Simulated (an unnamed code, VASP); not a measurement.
## MnSe in two plane-wave programs

Aim: how closely do two programs agree when they are given the same cell, functional and k mesh? The cell comes out of the VASP series on this material, whose earlier steps may have relaxed, scaled or displaced it; both programs get it as it stands.

Calculated with the unnamed code; plane waves, with VASP 6.6.1 beside it; relaxation of cell and atoms at r2SCAN.

## Step 1: Starting point

The structure is cubic, space group Fm-3m (No. 225). Conventional cell: a = 5.419 Å, b = 5.419 Å, c = 5.419 Å, α = 90.00°, β = 90.00°, γ = 90.00°. Se has 6 Mn at 2.71 Å nearest. Nearest to Mn lie 6 Se at 2.71 Å. Farther neighbours and most contacts between anions are not listed. That group holds within 0.01 Å; judged at 0.001 Å it is R-3m (No. 166).

As a file:

```xyz
4
Lattice="0.0000 2.7098 2.7098 2.7098 0.0000 2.7098 5.4177 5.4177 0.0019" Properties=species:S:1:pos:R:3 pbc="T T T"
Se    2.7093    2.7093    2.7103
Se    5.4181    5.4181    2.7112
Mn    0.0000    0.0000    0.0000
Mn    2.7088    2.7088    0.0010
```

## Step 2: VASP: relaxation of cell and atoms, r2SCAN

The relaxed volume is the usual yardstick between codes: its relative difference is about their pressure difference at one cell divided by the bulk modulus.

Lines of VASP's logs that name or quote its potential files are left out.

Input file INCAR:

```
SYSTEM = MnSe
PREC = Accurate
ENCUT = 450
EDIFF = 1E-06
NELM = 100
ISMEAR = 0
SIGMA = 0.03
LREAL = .FALSE.
ALGO = Normal
METAGGA = R2SCAN
LASPH = .TRUE.
NBANDS = 27
ISPIN = 2
MAGMOM = 0 0 4 -4
LMAXMIX = 4
LORBIT = 11
LWAVE = .FALSE.
LCHARG = .FALSE.
KPAR = 4
IBRION = 2
NSW = 50
ISIF = 3
EDIFFG = -0.006
```

Input file POSCAR:

```
MnSe
1.0
    0.0000000000      2.7097802577      2.7097802577
    2.7097802577      0.0000000000      2.7097802577
    5.4176517159      5.4176517159      0.0019087995
Se Mn
2 2
Direct
    0.5000000000      0.5000000000      0.2500000000
    0.5000000000      0.5000000000      0.7500000000
    0.0000000000      0.0000000000      0.0000000000
    0.0000000000      0.0000000000      0.5000000000
```

Input file KPOINTS:

```
Automatic mesh
0
Gamma
8 8 8
0 0 0
```

Potentials, in the order of the species: Se and Mn_pv (PBE family, release 64).

The run is started by

```bash
> mpirun -np 4 vasp_std
```

Numbers of over 12 decimals in the logs are rounded to 6 here.

Output:

```text
[banner, memory and clock lines left out]
running    4 mpi-ranks, on    1 nodes
 distrk:  each k-point on    1 cores,    4 groups
 distr:  one band on    1 cores,    1 groups

 POSCAR found type information on POSCAR SeMn
 POSCAR found :  2 types and       4 ions
|                                                                             |
|               ----> ADVICE to this user running VASP <----                  |
|                                                                             |
|     You enforced a specific xc type in the INCAR file but a different       |
|     [... a line on the potential file left out ...]
|     I HOPE YOU KNOW WHAT YOU ARE DOING!                                     |
|                                                                             |

 LDA part: xc-table for (None), standard interpolation
 POSCAR, INCAR and KPOINTS ok, starting setup
 FFT: planning ... GRIDC
 FFT: planning ... GRID_SOFT
 FFT: planning ... GRID
 WAVECAR not read
 entering main loop
       N       E                     dE             d eps       ncg     rms          rms(c)
DAV:   1     0.307873801735E+03    0.30787E+03   -0.19928E+04  7868   0.136E+03
DAV:   2    -0.433393014722E+02   -0.35121E+03   -0.33973E+03  7116   0.392E+02
DAV:   3    -0.689429601844E+02   -0.25604E+02   -0.25081E+02  8245   0.109E+02
DAV:   4    -0.696114184197E+02   -0.66846E+00   -0.66626E+00  8005   0.172E+01
DAV:   5    -0.696203144316E+02   -0.88960E-02   -0.88941E-02  8303   0.237E+00    0.136E+01
DAV:   6    -0.616849543466E+02    0.79354E+01   -0.26252E+01  7855   0.515E+01    0.169E+01
DAV:   7    -0.619211272358E+02   -0.23617E+00   -0.19320E+00  7327   0.123E+01    0.940E+00
DAV:   8    -0.618816639483E+02    0.39463E-01   -0.29477E-01  8585   0.647E+00    0.546E+00
DAV:   9    -0.618879873254E+02   -0.63234E-02   -0.14066E-01  7691   0.348E+00    0.656E-01
DAV:  10    -0.618881957524E+02   -0.20843E-03   -0.30026E-02  8110   0.180E+00    0.244E-01
DAV:  11    -0.618891362009E+02   -0.94045E-03   -0.25839E-03  7736   0.350E-01    0.117E-01
DAV:  12    -0.618895164457E+02   -0.38024E-03   -0.53862E-04  7511   0.204E-01    0.518E-02
DAV:  13    -0.618896668781E+02   -0.15043E-03   -0.18380E-04  7728   0.749E-02    0.363E-02
DAV:  14    -0.618896724400E+02   -0.55619E-05   -0.72912E-06  7530   0.198E-02    0.243E-02
DAV:  15    -0.618896739710E+02   -0.15310E-05   -0.14269E-05  7530   0.223E-02    0.918E-03
DAV:  16    -0.618896728536E+02    0.11174E-05   -0.14989E-06  5317   0.122E-02    0.219E-03
DAV:  17    -0.618896712531E+02    0.16005E-05   -0.16111E-07  3894   0.291E-03    0.128E-03
DAV:  18    -0.618896709389E+02    0.31427E-06   -0.22377E-08  3861   0.126E-03
   1 F= -.61889671E+02 E0= -.61889671E+02  d E =-.618897E+02  mag=    -0.0000
 curvature:   0.00 expect dE= 0.000E+00 dE for cont linesearch  0.000E+00
 trial: gam= 0.00000 g(F)=  0.138E-58 g(S)=  0.142E-03 ort = 0.000E+00 (trialstep = 0.100E+01)
 search vector abs. value=  0.142E-03
 bond charge predicted
       N       E                     dE             d eps       ncg     rms          rms(c)
DAV:   1    -0.618908213378E+02   -0.11501E-02   -0.27433E-02  7448   0.178E+00    0.333E-01
DAV:   2    -0.618895480483E+02    0.12733E-02   -0.41556E-03  7551   0.895E-01    0.289E-01
DAV:   3    -0.618898872442E+02   -0.33920E-03   -0.24723E-04  7330   0.110E-01    0.761E-02
DAV:   4    -0.618898757383E+02    0.11506E-04   -0.63913E-05  7874   0.694E-02    0.438E-02
DAV:   5    -0.618898300981E+02    0.45640E-04   -0.51142E-05  7505   0.468E-02    0.167E-02
DAV:   6    -0.618898273597E+02    0.27384E-05   -0.62514E-06  7466   0.241E-02    0.122E-02
DAV:   7    -0.618898143649E+02    0.12995E-04   -0.23624E-06  5168   0.131E-02    0.300E-03
DAV:   8    -0.618898124379E+02    0.19270E-05   -0.15796E-07  3711   0.289E-03    0.151E-03
DAV:   9    -0.618898129783E+02   -0.54038E-06   -0.83346E-08  3705   0.194E-03
   2 F= -.61889813E+02 E0= -.61889813E+02  d E =-.142039E-03  mag=    -0.0000
 trial-energy change:   -0.000142  1 .order   -0.000085   -0.000142   -0.000028
 step:   1.0587(harm=  1.2438)  dis= 0.00000  next Energy=   -61.889814 (dE=-0.143E-03)
 reached required accuracy - stopping structural energy minimisation
```

Parts of OUTCAR (step 2):

```text
ion  position               nearest neighbor table
   1  0.500  0.500  0.250-   3 2.71   3 2.71   4 2.71   3 2.71   4 2.71   4 2.71
   2  0.500  0.500  0.750-   4 2.71   3 2.71   4 2.71   3 2.71   4 2.71   3 2.71
   3  0.000  0.000  0.000-   2 2.71   1 2.71   2 2.71   1 2.71   2 2.71   1 2.71
   4  0.000  0.000  0.500-   1 2.71   1 2.71   2 2.71   1 2.71   2 2.71   2 2.71

  LATTYP: Found a trigonal (rhomboedric) cell.
 ALAT       =     6.6344619814
 COS(alpha) =     0.8331766918

 Subroutine GETGRP returns: Found 12 space group operations
 (whereof 12 operations were pure point group operations)

The static configuration has the point symmetry D_3d.

 Found     65 irreducible k-points:

   k-points           NKPTS =     65   k-points in BZ     NKDIM =     65   number of bands    NBANDS=     27

   dimension x,y,z NGX =    28 NGY =   28 NGZ =   54
   dimension x,y,z NGXF=    56 NGYF=   56 NGZF=  108

   ENCUT  =  450.0 eV  33.07 Ry    5.75 a.u.   6.63  6.63 13.25*2*pi/ulx,y,z

   NELECT =      38.0000    total number of electrons

 k-points in reciprocal lattice and weights: Automatic mesh
   0.00000000  0.00000000  0.00000000       0.002
   0.12500000  0.00000000 -0.00000000       0.012
   0.25000000  0.00000000 -0.00000000       0.012
   0.37500000  0.00000000 -0.00000000       0.012
   0.50000000  0.00000000 -0.00000000       0.006
   0.12500000  0.12500000 -0.00000000       0.012
   0.25000000  0.12500000 -0.00000000       0.023
   0.37500000  0.12500000 -0.00000000       0.023
   0.50000000  0.12500000  0.00000000       0.023
[...]
0.00000000  0.00000000  0.50000000       0.002
   0.50000000  0.00000000  0.50000000       0.006

 average (electrostatic) potential at core
       1 -57.0025       2 -57.0025       3 -74.7908       4 -74.7908

 E-fermi :   5.3105

 spin component 1
 k-point     1 :       0.0000    0.0000    0.0000
  band No.  band energies     occupation
    ...
     15       4.0382      1.00000
     16       4.0383      1.00000
     17       4.2385      1.00000
     18       4.2386      1.00000
     19       4.2614      1.00000
     20       7.2799      0.00000
     21       7.2802      0.00000
     22       7.3381      0.00000
     23       8.0242      0.00000
     24       8.5702      0.00000
    ...

 k-point     2 :       0.1250    0.0000   -0.0000
  band No.  band energies     occupation
    ...
     15       3.1294      1.00000
     16       3.3836      1.00000
     17       3.5312      1.00000
     18       4.6223      1.00000
     19       4.6627      1.00000
     20       7.2006      0.00000
     21       7.3902      0.00000
     22       7.4442      0.00000
     23       8.1012      0.00000
     24       8.1517      0.00000
    ...

 k-point     3 :       0.2500    0.0000   -0.0000
  band No.  band energies     occupation
    ...
     15       2.1941      1.00000
     16       2.6216      1.00000
     17       3.0687      1.00000
     18       4.6457      1.00000
     19       4.7147      1.00000
     20       7.0001      0.00000
     21       7.5285      0.00000
     22       7.6653      0.00000
     23       8.0171      0.00000
     24       8.1368      0.00000
    ...

 k-point     4 :       0.3750    0.0000   -0.0000
  band No.  band energies     occupation
    ...
     15       2.2232      1.00000
     16       2.4031      1.00000
     17       2.7221      1.00000
     18       4.3596      1.00000
     19       4.5972      1.00000
     20       6.8199      0.00000
     21       7.5994      0.00000
     22       7.7646      0.00000
     23       7.8878      0.00000
     24       8.4920      0.00000
    ...

 k-point     5 :       0.5000    0.0000   -0.0000
  band No.  band energies     occupation
    ...
     15       2.3457      1.00000
     16       2.4671      1.00000
     17       2.4850      1.00000
     18       4.2083      1.00000
     19       4.5242      1.00000
     20       6.6667      0.00000
     21       7.0665      0.00000
     22       7.8599      0.00000
     23       7.9543      0.00000
     24       8.7585      0.00000
    ...

 k-point     6 :       0.1250    0.1250   -0.0000
  band No.  band energies     occupation
    ...
     15       2.7208      1.00000
     16       3.9031      1.00000
     17       3.9691      1.00000
     18       4.1043      1.00000
     19       4.2523      1.00000
     20       7.2267      0.00000
     21       7.3018      0.00000
     22       7.4503      0.00000
     23       7.8566      0.00000
     24       8.5091      0.00000
    ...

  Total        0.0136184      0.0136184      0.0136184     -0.0189217      0.0189217      0.0189217
  in kB        0.2746772      0.2746772      0.2746772     -0.3816418      0.3816418      0.3816418
  external PRESSURE =       0.2746772 kB  Pullay stress =       0.0000000 kB

  energy-cutoff  :      450.00
  volume of cell :       79.44
      direct lattice vectors                 reciprocal lattice vectors
    -0.000000000  2.709623442  2.709623442    -0.184637056  0.184417915  0.184637056
     2.709623442  0.000000000  2.709623442     0.184417915 -0.184637056  0.184637056
     5.412822561  5.412822561  0.006424323     0.092428098  0.092428098 -0.092428098

 POSITION                                       TOTAL-FORCE (eV/Angst)
 -----------------------------------------------------------------------------------
      2.70802      2.70802      2.71123        -0.000000     -0.000000     -0.000000
      5.41443      5.41443      2.71444        -0.000000      0.000000     -0.000000
      2.70962      2.70962      5.41925         0.000000     -0.000000     -0.000000
      5.41603      5.41603      5.42246        -0.000000      0.000000      0.000000
 -----------------------------------------------------------------------------------
    total drift:                                0.000000      0.000000      0.000000

  FREE ENERGIE OF THE ION-ELECTRON SYSTEM (eV)
  ---------------------------------------------------
  free  energy   TOTEN  =       -61.8898129783 eV

  energy  without entropy=      -61.8898129783  energy(sigma->0) =      -61.88981298

 reached required accuracy - stopping structural energy minimisation

 total charge
# of ion       s       p       d       tot
------------------------------------------
    1        1.437   2.504   0.029   3.969
    2        1.437   2.504   0.029   3.969
    3        0.219   6.150   4.929  11.298
    4        0.219   6.150   4.929  11.298
--------------------------------------------------
tot          3.312  17.308   9.915  30.535

 magnetization (x)
# of ion       s       p       d       tot
------------------------------------------
    1        0.000   0.000   0.000   0.000
    2        0.000   0.000   0.000   0.000
    3        0.021   0.015   4.322   4.358
    4       -0.021  -0.015  -4.322  -4.358
--------------------------------------------------
tot          0.000   0.000   0.000   0.000

[... 1 further part left out ...]
```

The magnetic state follows from one typed start and may not be the lowest. The gap is read on the k-mesh alone, so it is an upper bound where the band edges lie off the mesh. The PAW data sets were made with PBE, which is usual practice but a small mismatch for other functionals. The run keeps the 12 symmetry operations of its start, so it cannot find a distortion of lower symmetry.

[end of part 1 of 2]

[Lines on the potential files, build, host, timing and source positions are cut from VASP's logs without a mark.]

[Logs are printed without paths, hosts, clocks, repeated set-up lines and the standing remarks that a program may print on its own settings, such as how far it seeks lower states.]

[Hosts, paths, dates, database ids (printed as entryN), source tags and the programs' standing remarks are cut or masked in the printed files.]
